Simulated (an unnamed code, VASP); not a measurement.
**MgTe: VASP beside the unnamed code**

Wanted: the spread between two codes on one cell, functional and k mesh. The cell is taken from a series of runs on this material, whose earlier steps may have relaxed, scaled, displaced or heated it; both programs get it as it stands.

Calculated with the unnamed code; plane waves, with VASP 6.6.1 beside it; LDA.

## (1) The structure

The structure is cubic, space group Fm-3m (No. 225). The conventional cell has a = 5.846 Å, b = 5.846 Å, c = 5.846 Å, α = 90.00°, β = 90.00°, γ = 90.00°. Nearest to Mg lie 6 Te at 2.92 Å. Te has 6 Mg at 2.92 Å nearest. Farther neighbours and most contacts between anions are not listed.

Coordinates:

```xyz
2
Lattice="0.0000 2.9229 2.9229 2.9229 0.0000 2.9229 2.9229 2.9229 0.0000" Properties=species:S:1:pos:R:3 pbc="T T T"
Mg    0.0000    0.0000    0.0000
Te    2.9229    2.9229    2.9229
```

## (2) VASP: single point, LDA

With cell and atoms fixed, the geometry can't cause a difference; cores, projectors, grids and the points listed under the comparison can.

Lines of VASP's logs that name or quote its potential files are left out.

Input file INCAR:

```
SYSTEM = MgTe
  PREC = Accurate
  ENCUT = 520
  EDIFF = 1E-6
  ISMEAR = 0
  SIGMA = 0.01
  LREAL = .False.
  LASPH = .True.
  NELM = 80
  ALGO = Normal
  ISIF = 2
  LWAVE = .False.
  LCHARG = .False.
  NBANDS = 11
```

Input file POSCAR:

```
MgTe
1.0
    0.0000000000      2.9229072283      2.9229072283
    2.9229072283      0.0000000000      2.9229072283
    2.9229072283      2.9229072283      0.0000000000
Mg Te
1 1
Direct
    0.0000000000      0.0000000000      0.0000000000
    0.5000000000      0.5000000000      0.5000000000
```

Input file KPOINTS:

```
Automatic mesh
0
Gamma
  10 10 10
  0 0 0
```

The projector-augmented-wave data sets are Mg and Te (LDA family, release 64).

Command:

```
$ mpirun -np 1 vasp_std > vasp.out
```

Numbers of over 12 decimals in the logs are rounded to 6 here.

What it wrote:

```text
[banner, memory and clock lines left out]
POSCAR found type information on POSCAR MgTe
 POSCAR found :  2 types and       2 ions
 LDA part: xc-table for (Slater(with rela. corr.)+CA(PZ))
 , standard interpolation
 POSCAR, INCAR and KPOINTS ok, starting setup
 FFT: planning ... GRIDC
 FFT: planning ... GRID_SOFT
 FFT: planning ... GRID
 WAVECAR not read
 entering main loop
N       E                     dE             d eps       ncg     rms          rms(c)
DAV:   1     0.209685207830E+02    0.20969E+02   -0.33085E+03  1042   0.574E+02
DAV:   2    -0.617399195253E+01   -0.27143E+02   -0.26050E+02  1266   0.843E+01
DAV:   3    -0.754375960737E+01   -0.13698E+01   -0.13674E+01  1312   0.204E+01
DAV:   4    -0.755694239365E+01   -0.13183E-01   -0.13182E-01  1200   0.242E+00
DAV:   5    -0.755717946104E+01   -0.23707E-03   -0.23707E-03  1234   0.312E-01    0.348E+00
DAV:   6    -0.737771917076E+01    0.17946E+00   -0.25193E-01  1126   0.177E+00    0.229E+00
DAV:   7    -0.733499021473E+01    0.42729E-01   -0.16960E-01  1188   0.148E+00    0.823E-01
DAV:   8    -0.733299255372E+01    0.19977E-02   -0.75170E-03  1124   0.440E-01    0.256E-01
DAV:   9    -0.733293524612E+01    0.57308E-04   -0.37439E-04  1220   0.108E-01    0.752E-02
DAV:  10    -0.733293062254E+01    0.46236E-05   -0.21061E-05  1166   0.234E-02    0.349E-02
DAV:  11    -0.733292971952E+01    0.90302E-06   -0.53601E-06  1165   0.952E-03
   1 F= -.73329297E+01 E0= -.73329297E+01  d E =-.450291E-19
```

From OUTCAR (step 2):

```text
 ion  position               nearest neighbor table
   1  0.000  0.000  0.000-   2 2.92   2 2.92   2 2.92   2 2.92   2 2.92   2 2.92
   2  0.500  0.500  0.500-   1 2.92   1 2.92   1 2.92   1 2.92   1 2.92   1 2.92

----------------------------------------------------------------------------------------

  volume of cell :      49.9431

  direct lattice vectors                    reciprocal lattice vectors
     0.000000000  2.922907228  2.922907228    -0.171062562  0.171062562  0.171062562
     2.922907228  0.000000000  2.922907228     0.171062562 -0.171062562  0.171062562
     2.922907228  2.922907228  0.000000000     0.171062562  0.171062562 -0.171062562

 Following reciprocal coordinates:
            Coordinates               Weight
  0.000000  0.000000  0.000000      1.000000
  0.100000  0.000000  0.000000      8.000000
  0.200000  0.000000  0.000000      8.000000
  0.300000  0.000000  0.000000      8.000000
  0.400000  0.000000  0.000000      8.000000
  0.500000  0.000000  0.000000      4.000000
  0.100000  0.100000  0.000000      6.000000
  0.200000  0.100000  0.000000     24.000000
  0.300000  0.100000  0.000000     24.000000
  0.400000  0.100000  0.000000     24.000000
  0.500000  0.100000  0.000000     24.000000
 -0.400000  0.100000  0.000000     24.000000
 -0.300000  0.100000  0.000000     24.000000
 -0.200000  0.100000  0.000000     24.000000
 -0.100000  0.100000  0.000000     12.000000
  0.200000  0.200000  0.000000      6.000000
  0.300000  0.200000  0.000000     24.000000
  0.400000  0.200000  0.000000     24.000000
  0.500000  0.200000  0.000000     24.000000
 -0.400000  0.200000  0.000000     24.000000
 -0.300000  0.200000  0.000000     24.000000
 -0.200000  0.200000  0.000000     12.000000
  0.300000  0.300000  0.000000      6.000000
  0.400000  0.300000  0.000000     24.000000
 [... further k-points ...]
   k-points           NKPTS =     47   k-points in BZ     NKDIM =     47   number of bands    NBANDS=     11
   number of dos      NEDOS =    301   number of ions     NIONS =      2
[...]
k-point     8 :       0.2000    0.1000    0.0000
  band No.  band energies     occupation
      1      -6.5002      2.00000
      2       2.9416      2.00000
      3       4.3990      2.00000
      4       4.5347      2.00000
      5       8.8290      0.00000
      6      10.0481      0.00000
      7      10.1434      0.00000
      8      11.5309      0.00000
      9      12.0681      0.00000
     10      12.9136      0.00000
     11      13.4172      0.00000

 k-point     9 :       0.3000    0.1000    0.0000
  band No.  band energies     occupation
      1      -6.1652      2.00000
      2       1.6085      2.00000
      3       4.2055      2.00000
      4       4.3277      2.00000
      5       8.6614      0.00000
      6       9.5259      0.00000
      7      10.8492      0.00000
      8      10.9259      0.00000
      9      12.6069      0.00000
     10      13.6054      0.00000
     11      13.8090      0.00000

 k-point    10 :       0.4000    0.1000    0.0000
  band No.  band energies     occupation
      1      -5.7870      2.00000
      2       0.5159      2.00000
      3       4.0550      2.00000
      4       4.1252      2.00000
      5       8.4072      0.00000
      6       9.1940      0.00000
      7      10.1801      0.00000
      8      12.1331      0.00000
      9      12.4139      0.00000
     10      15.0322      0.00000
     11      15.2159      0.00000

 [... further k-points ...]

------------------------ aborting loop because EDIFF is reached ----------------------------------------

  FORCE on cell =-STRESS in cart. coord.  units (eV):
  Direction    XX          YY          ZZ          XY          YZ          ZX
  --------------------------------------------------------------------------------------
  augment   -27.16435   -27.16435   -27.16435    -0.00001    -0.00001    -0.00001
  -------------------------------------------------------------------------------------
  Total       -0.0382708     -0.0382708     -0.0382708     -0.0000000     -0.0000000     -0.0000000
  in kB       -1.2277301     -1.2277301     -1.2277301     -0.0000000     -0.0000000     -0.0000000
  external PRESSURE =      -1.2277301 kB  Pullay stress =       0.0000000 kB

 VOLUME and BASIS-vectors are now :
 -----------------------------------------------------------------------------
  energy-cutoff  :      520.00
  volume of cell :       49.94
      direct lattice vectors                 reciprocal lattice vectors
     0.000000000  2.922907228  2.922907228    -0.171062562  0.171062562  0.171062562
     2.922907228  0.000000000  2.922907228     0.171062562 -0.171062562  0.171062562
     2.922907228  2.922907228  0.000000000     0.171062562  0.171062562 -0.171062562

 POSITION                                       TOTAL-FORCE (eV/Angst)
 -----------------------------------------------------------------------------------
      0.00000      0.00000      0.00000         0.000000     -0.000000     -0.000000
      2.92291      2.92291      2.92291        -0.000000      0.000000      0.000000
 -----------------------------------------------------------------------------------
    total drift:                               -0.000000     -0.000000      0.000000

  FREE ENERGIE OF THE ION-ELECTRON SYSTEM (eV)
  ---------------------------------------------------
  free  energy   TOTEN  =        -7.3329297195 eV

  energy  without entropy=       -7.3329297195  energy(sigma->0) =       -7.33292972

[... 14 further parts left out ...]
```

The run ends at a pressure of -0.12 GPa.

## (3) the unnamed code: single point, LDA

The unnamed code runs on its default PAW (the set named soft_2) files.

The same cell, functional (in two slightly different forms), mesh and smearing now go to the unnamed code, which takes its cutoff from its data sets.

Input file input.yaml:

```yaml
crystal:
  lattice:
    - [0.0, 2.9229072283, 2.9229072283]
    - [2.9229072283, 0.0, 2.9229072283]
    - [2.9229072283, 2.9229072283, 0.0]
  atoms:
    - { symbol: Mg, position: [0.0, 0.0, 0.0] }
    - { symbol: Te, position: [0.5, 0.5, 0.5] }
kpoints:
  mp_grid: { grid: [10, 10, 10] }
hamiltonian:
  xc: lda
scf:
  occupations: { method: gaussian, width: 0.01 }
  n_extra_bands: 8
output:
  eigenvalues: true
  eigenstates:
    kpoints:
      - [0.0, -0.5, -0.5]
      - [0.0, -0.496278439, -0.496278439]
      - [0.003721561, -0.5, -0.496278439]
      - [0.003721561, -0.496278439, -0.5]
      - [0.002631541, -0.497368459, -0.494736918]
      - [-0.002631541, -0.497368459, -0.5]
      - [0.002631541, -0.494736918, -0.497368459]
      - [-0.002631541, -0.5, -0.497368459]
      - [0.005263082, -0.497368459, -0.497368459]
      - [0.0, -0.502631541, -0.497368459]
      - [0.004297289, -0.495702711, -0.495702711]
      - [0.0, -0.5, -0.495702711]
      - [0.0, -0.495702711, -0.5]
      - [0.004297289, -0.5, -0.5]
      - [0.0, -0.503721561, -0.503721561]
      - [-0.003721561, -0.5, -0.503721561]
      - [-0.003721561, -0.503721561, -0.5]
      - [-0.002631541, -0.502631541, -0.505263082]
      - [0.002631541, -0.502631541, -0.5]
      - [-0.002631541, -0.505263082, -0.502631541]
      - [0.002631541, -0.5, -0.502631541]
      - [-0.005263082, -0.502631541, -0.502631541]
      - [0.0, -0.497368459, -0.502631541]
      - [-0.004297289, -0.504297289, -0.504297289]
      - [0.0, -0.5, -0.504297289]
      - [0.0, -0.504297289, -0.5]
      - [-0.004297289, -0.5, -0.5]
      - [0.0, -0.486044146, -0.486044146]
      - [0.013955854, -0.5, -0.486044146]
      - [0.013955854, -0.486044146, -0.5]
      - [0.009868279, -0.490131721, -0.480263442]
      - [-0.009868279, -0.490131721, -0.5]
      - [0.009868279, -0.480263442, -0.490131721]
      - [-0.009868279, -0.5, -0.490131721]
      - [0.019736558, -0.490131721, -0.490131721]
      - [0.0, -0.509868279, -0.490131721]
      - [0.016114832, -0.483885168, -0.483885168]
      - [0.0, -0.5, -0.483885168]
      - [0.0, -0.483885168, -0.5]
      - [0.016114832, -0.5, -0.5]
      - [0.0, -0.513955854, -0.513955854]
      - [-0.013955854, -0.5, -0.513955854]
      - [-0.013955854, -0.513955854, -0.5]
      - [-0.009868279, -0.509868279, -0.519736558]
      - [0.009868279, -0.509868279, -0.5]
      - [-0.009868279, -0.519736558, -0.509868279]
      - [0.009868279, -0.5, -0.509868279]
      - [-0.019736558, -0.509868279, -0.509868279]
      - [0.0, -0.490131721, -0.509868279]
      - [-0.016114832, -0.516114832, -0.516114832]
      - [0.0, -0.5, -0.516114832]
      - [0.0, -0.516114832, -0.5]
      - [-0.016114832, -0.5, -0.5]
      - [0.0, 0.064499168, -0.064499168]
      - [0.0, 0.068220729, -0.060777607]
      - [0.003721561, 0.064499168, -0.060777607]
      - [0.003721561, 0.068220729, -0.064499168]
      - [0.002631541, 0.067130709, -0.059236086]
      - [-0.002631541, 0.067130709, -0.064499168]
      - [0.002631541, 0.06976225, -0.061867627]
      - [-0.002631541, 0.064499168, -0.061867627]
      - [0.005263082, 0.067130709, -0.061867627]
      - [0.0, 0.061867627, -0.061867627]
      - [0.004297289, 0.068796457, -0.06020188]
      - [0.0, 0.064499168, -0.06020188]
      - [0.0, 0.068796457, -0.064499168]
      - [0.004297289, 0.064499168, -0.064499168]
      - [0.0, 0.060777607, -0.068220729]
      - [-0.003721561, 0.064499168, -0.068220729]
      - [-0.003721561, 0.060777607, -0.064499168]
      - [-0.002631541, 0.061867627, -0.06976225]
      - [0.002631541, 0.061867627, -0.064499168]
      - [-0.002631541, 0.059236086, -0.067130709]
      - [0.002631541, 0.064499168, -0.067130709]
      - [-0.005263082, 0.061867627, -0.067130709]
      - [0.0, 0.067130709, -0.067130709]
      - [-0.004297289, 0.06020188, -0.068796457]
      - [0.0, 0.064499168, -0.068796457]
      - [0.0, 0.06020188, -0.064499168]
      - [-0.004297289, 0.064499168, -0.064499168]
      - [0.0, 0.078455022, -0.050543314]
      - [0.013955854, 0.064499168, -0.050543314]
      - [0.013955854, 0.078455022, -0.064499168]
      - [0.009868279, 0.074367447, -0.04476261]
      - [-0.009868279, 0.074367447, -0.064499168]
      - [0.009868279, 0.084235726, -0.054630889]
      - [-0.009868279, 0.064499168, -0.054630889]
      - [0.019736558, 0.074367447, -0.054630889]
      - [0.0, 0.054630889, -0.054630889]
      - [0.016114832, 0.080614, -0.048384336]
      - [0.0, 0.064499168, -0.048384336]
      - [0.0, 0.080614, -0.064499168]
      - [0.016114832, 0.064499168, -0.064499168]
      - [0.0, 0.050543314, -0.078455022]
      - [-0.013955854, 0.064499168, -0.078455022]
      - [-0.013955854, 0.050543314, -0.064499168]
      - [-0.009868279, 0.054630889, -0.084235726]
      - [0.009868279, 0.054630889, -0.064499168]
      - [-0.009868279, 0.04476261, -0.074367447]
      - [0.009868279, 0.064499168, -0.074367447]
      - [-0.019736558, 0.054630889, -0.074367447]
      - [0.0, 0.074367447, -0.074367447]
      - [-0.016114832, 0.048384336, -0.080614]
      - [0.0, 0.064499168, -0.080614]
      - [0.0, 0.048384336, -0.064499168]
      - [-0.016114832, 0.064499168, -0.064499168]
checkpoint:
  read: start.run
  write: ck
  compress: false
  write_wavefunctions: false
  write_every: 100000
```

Command:

```
$ dft run input.yaml --threads 2 --pin off --max-ram 5120MiB --backend cpu --events-out ev --progress --plain --runs-dir out
```

What it wrote:

```text
scf.n_extra_bands = 8 over 13 filled bands (N_el = 26.0): the run solves 21 bands
Engine: dft, x86_64-unknown-linux-gnu
Pseudopotentials: kind: paw
Pseudopotential: Mg, paw, valence charge 10, recommended cutoff 420 eV (normal), Mg.paw
Pseudopotential: Te, paw, valence charge 16, recommended cutoff 420 eV (normal), Te.paw
Functional definition: SPW92
  exchange = slater_x
  correlation = pw_c
Crystal: 2 atoms, lattice volume = 49.943 Å³
Basis set: ecut = 420 eV, 941 PW (Γ)
Bands: 21, of which v1, the nominal top of the filled ones, is band 13 counted from 1 (12 counted from 0)
Symmetry: 48 space group operations
Space group: Fm-3m (ITA 225), of the structure as read, at distance tolerance 3.7e-5 Å
k-points: 47 of 1000
Non-local potential: Mg, projectors of the file, l = 0: 3, l = 1: 2, l = 2: 1
Non-local potential: Te, projectors of the file, l = 0: 2, l = 1: 2, l = 2: 2, l = 3: 2
PAW form: soft (Blöchl's): semilocal exchange-correlation on the pseudo side does not see the compensation charge
PAW frozen core: Mg, regenerated for the run's functional, and the local potential with it (the file was generated under x = pbe(κ = 0.804, μ = 0.219515), c = pbe(β = 0.066725))
PAW frozen core: Te, regenerated for the run's functional, and the local potential with it (the file was generated under x = pbe(κ = 0.804, μ = 0.219515), c = pbe(β = 0.066725))
PAW one-centre angular grid: Mg, 110 points (default); XC on 64 Gauss nodes
PAW one-centre angular grid: Te, 590 points (default); XC on 64 Gauss nodes
Initial density: read from a saved state, or passed on in memory by an earlier SCF of this step, an earlier step, the calling program or the single point that the run made first
Initial wavefunctions: pseudopotential atomic-orbital guess
Functional: x = slater, c = lda
iter 1 solved again at ethr=5.94e-7 eV; its pass at ethr=3.10e-3 eV (dr2=1.55e-4 eV) is discarded
SCF iter   1: F=—  HF=-8730.499382 eV  |F-HF|=—  |Δ(HF+E_count)|=         —  Δρ=1.23e-6  dr2=1.12e-9  ethr=5.94e-7  ⟨swp⟩=3.0  Hψ=7751  notcnv=0
eigensolver tolerance schedule: the retry pair's looser diagonalisation over-reported the residual by 138316.90 of it (diagonalisation noise at an unbounded share of the residual, at the tolerance the schedule requests for it); recorded, not acted on — ethr = c·dr2/N_el stays at c = 1.0e-1
preconditioner: auto → none  [insulator: Δε(μ)=0.390 eV  Ē_g=12.457 eV  σ=0.010 eV  W_gap=1.00  n_scr=14 (ndim 8)  ℏωp=14.9 eV  f_vac=0.000  D(μ)=0.00/eV (n_scr^D=0)  ε∞_Penn≈2.4]
SCF iter   2: F=—  HF=-8730.499382 eV  |F-HF|=—  |Δ(HF+E_count)|=   9.75e-7  Δρ=1.16e-6  dr2=1.20e-9  ethr=4.30e-12  ⟨swp⟩=6.6  Hψ=4213  notcnv=0
SCF iter   3: F=-8730.499382 eV  HF=-8730.499382 eV  |F-HF|=2.96e-10  |Δ(HF+E_count)|=  4.89e-10  Δρ=5.76e-7  dr2=2.65e-10  ethr=4.30e-12  ⟨swp⟩=1.0  Hψ=2569  notcnv=0
SCF 1 converged in 3 iterations: F = -8730.499382 eV  dr2 = 2.65e-10
  greatest PAW one-centre occupation: 1.000 electrons in one spin orbital (limit 2), on the Mg atom at site 0 (counted from 0), in its partial waves of l = 0
NSCF: frozen V_eff on 106 k-points
SCF converged after 3 iterations
Free energy (F): -8730.499382 eV
Harris-Foulkes:  -8730.499382 eV  (|F-HF|=2.96e-10)
Internal energy: -8730.499382 eV  (E = F + TS)
E sigma→0 (E₀):  -8730.499382 eV
Fermi energy:    8.284292 eV
--- Per-component energies (eV) ---
  E_band       = -589.147891
  E_kinetic    = 259.819609
  E_local      = -2730.614611  (includes V_loc(G=0)·N_el)
  E_nonlocal   = -207.949395
  E_hartree    = 1323.361000
  E_xc         = -153.759366
  E_vxc        = -143.781570  (∫ρ·V_xc dr)
  E_paw        = -4782.437947  (= ΣΔE_a)
  E_vpaw       = -413.344230  (= ΣTr[D̂ρ^β])
  E_aug_tail   = -0.000195  (compensation charges beyond the density's cutoff)
  E_ewald      = -2439.747618
  E_core_change = 0.829141  (= ΣΔE_core)
  E_smearing   = -0.000000  (= −TS)
  E_closure    = 0.000000  (closes the sum)
  Σ components = -8730.499382   (vs F -8730.499382, Δ=0.00e0)
--- Band table (eV; the first three rows and the last of 47) ---
  k-point 0: bands = [... 9 lower, -3.6895, 8.0893, 8.0893, 8.0893, 10.4235, 14.1030, 14.1030, 14.1030, ... 4 higher]
  k-point 1: bands = [... 9 lower, -3.5998, 7.1793, 8.0230, 8.0230, 11.1058, 13.9363, 14.2666, 14.2666, ... 4 higher]
  k-point 2: bands = [... 9 lower, -3.3447, 5.6943, 7.8653, 7.8653, 11.5979, 13.8782, 13.8782, 14.3736, ... 4 higher]
  k-point 46: bands = [... 9 lower, -2.0356, 4.3255, 5.0014, 5.2393, 10.9623, 13.4659, 13.9817, 15.6995, ... 4 higher]
```

Wall time 2.1 s (2 threads of Intel Xeon Platinum 8375C at 2.90GHz (Ice Lake), shared host); peak memory 0.39 GiB.

The column dr2 measures how far the density is from self-consistency, as an energy; F and HF (Harris–Foulkes) agree once it is small.

## (4) Comparison

Known differences besides the potentials themselves: the two LDA forms differ slightly; the data sets hold 26 valence electrons in the unnamed code (on its default PAW (the set named soft_2) files) and 8 in VASP; the cutoff is 420 eV in the unnamed code and 520 eV in VASP; VASP's log shows a relativistic correction to its local exchange, the unnamed code's none. Total energies have different zeros and are not compared.

The two programs side by side:

| quantity | unnamed code | VASP | difference |
| --- | --- | --- | --- |
| gap on the k mesh (eV) | 0.390 | 0.372 | +0.018 |

A gap on the mesh is an upper bound, since the band edges may lie between its points.

## (5) Outcome

| Quantity | Value |
| --- | --- |
| difference in gap on the k mesh (single point, LDA) | 0.018 eV |

The difference in gap on the k mesh is 0.018 eV (single point, LDA), within the 0.08 eV picked in this series as the mark of a large difference. The data sets hold unlike numbers of valence electrons (26 in the unnamed code and 8 in VASP), so part of the differences may come from the potentials. How closely two codes agree says nothing of how well the functional describes the real material.

[Lines on the potential files, build, host, timing and source positions are cut from VASP's logs without a mark.]

[Logs are printed without paths, hosts, clocks, repeated set-up lines and the standing remarks that a program may print on its own settings, such as how far it seeks lower states.]

[Hosts, paths, dates, database ids (printed as entryN), source tags and the programs' standing remarks are cut or masked in the printed files.]

[VASP runs that did not converge can be left out without a line of their own.]
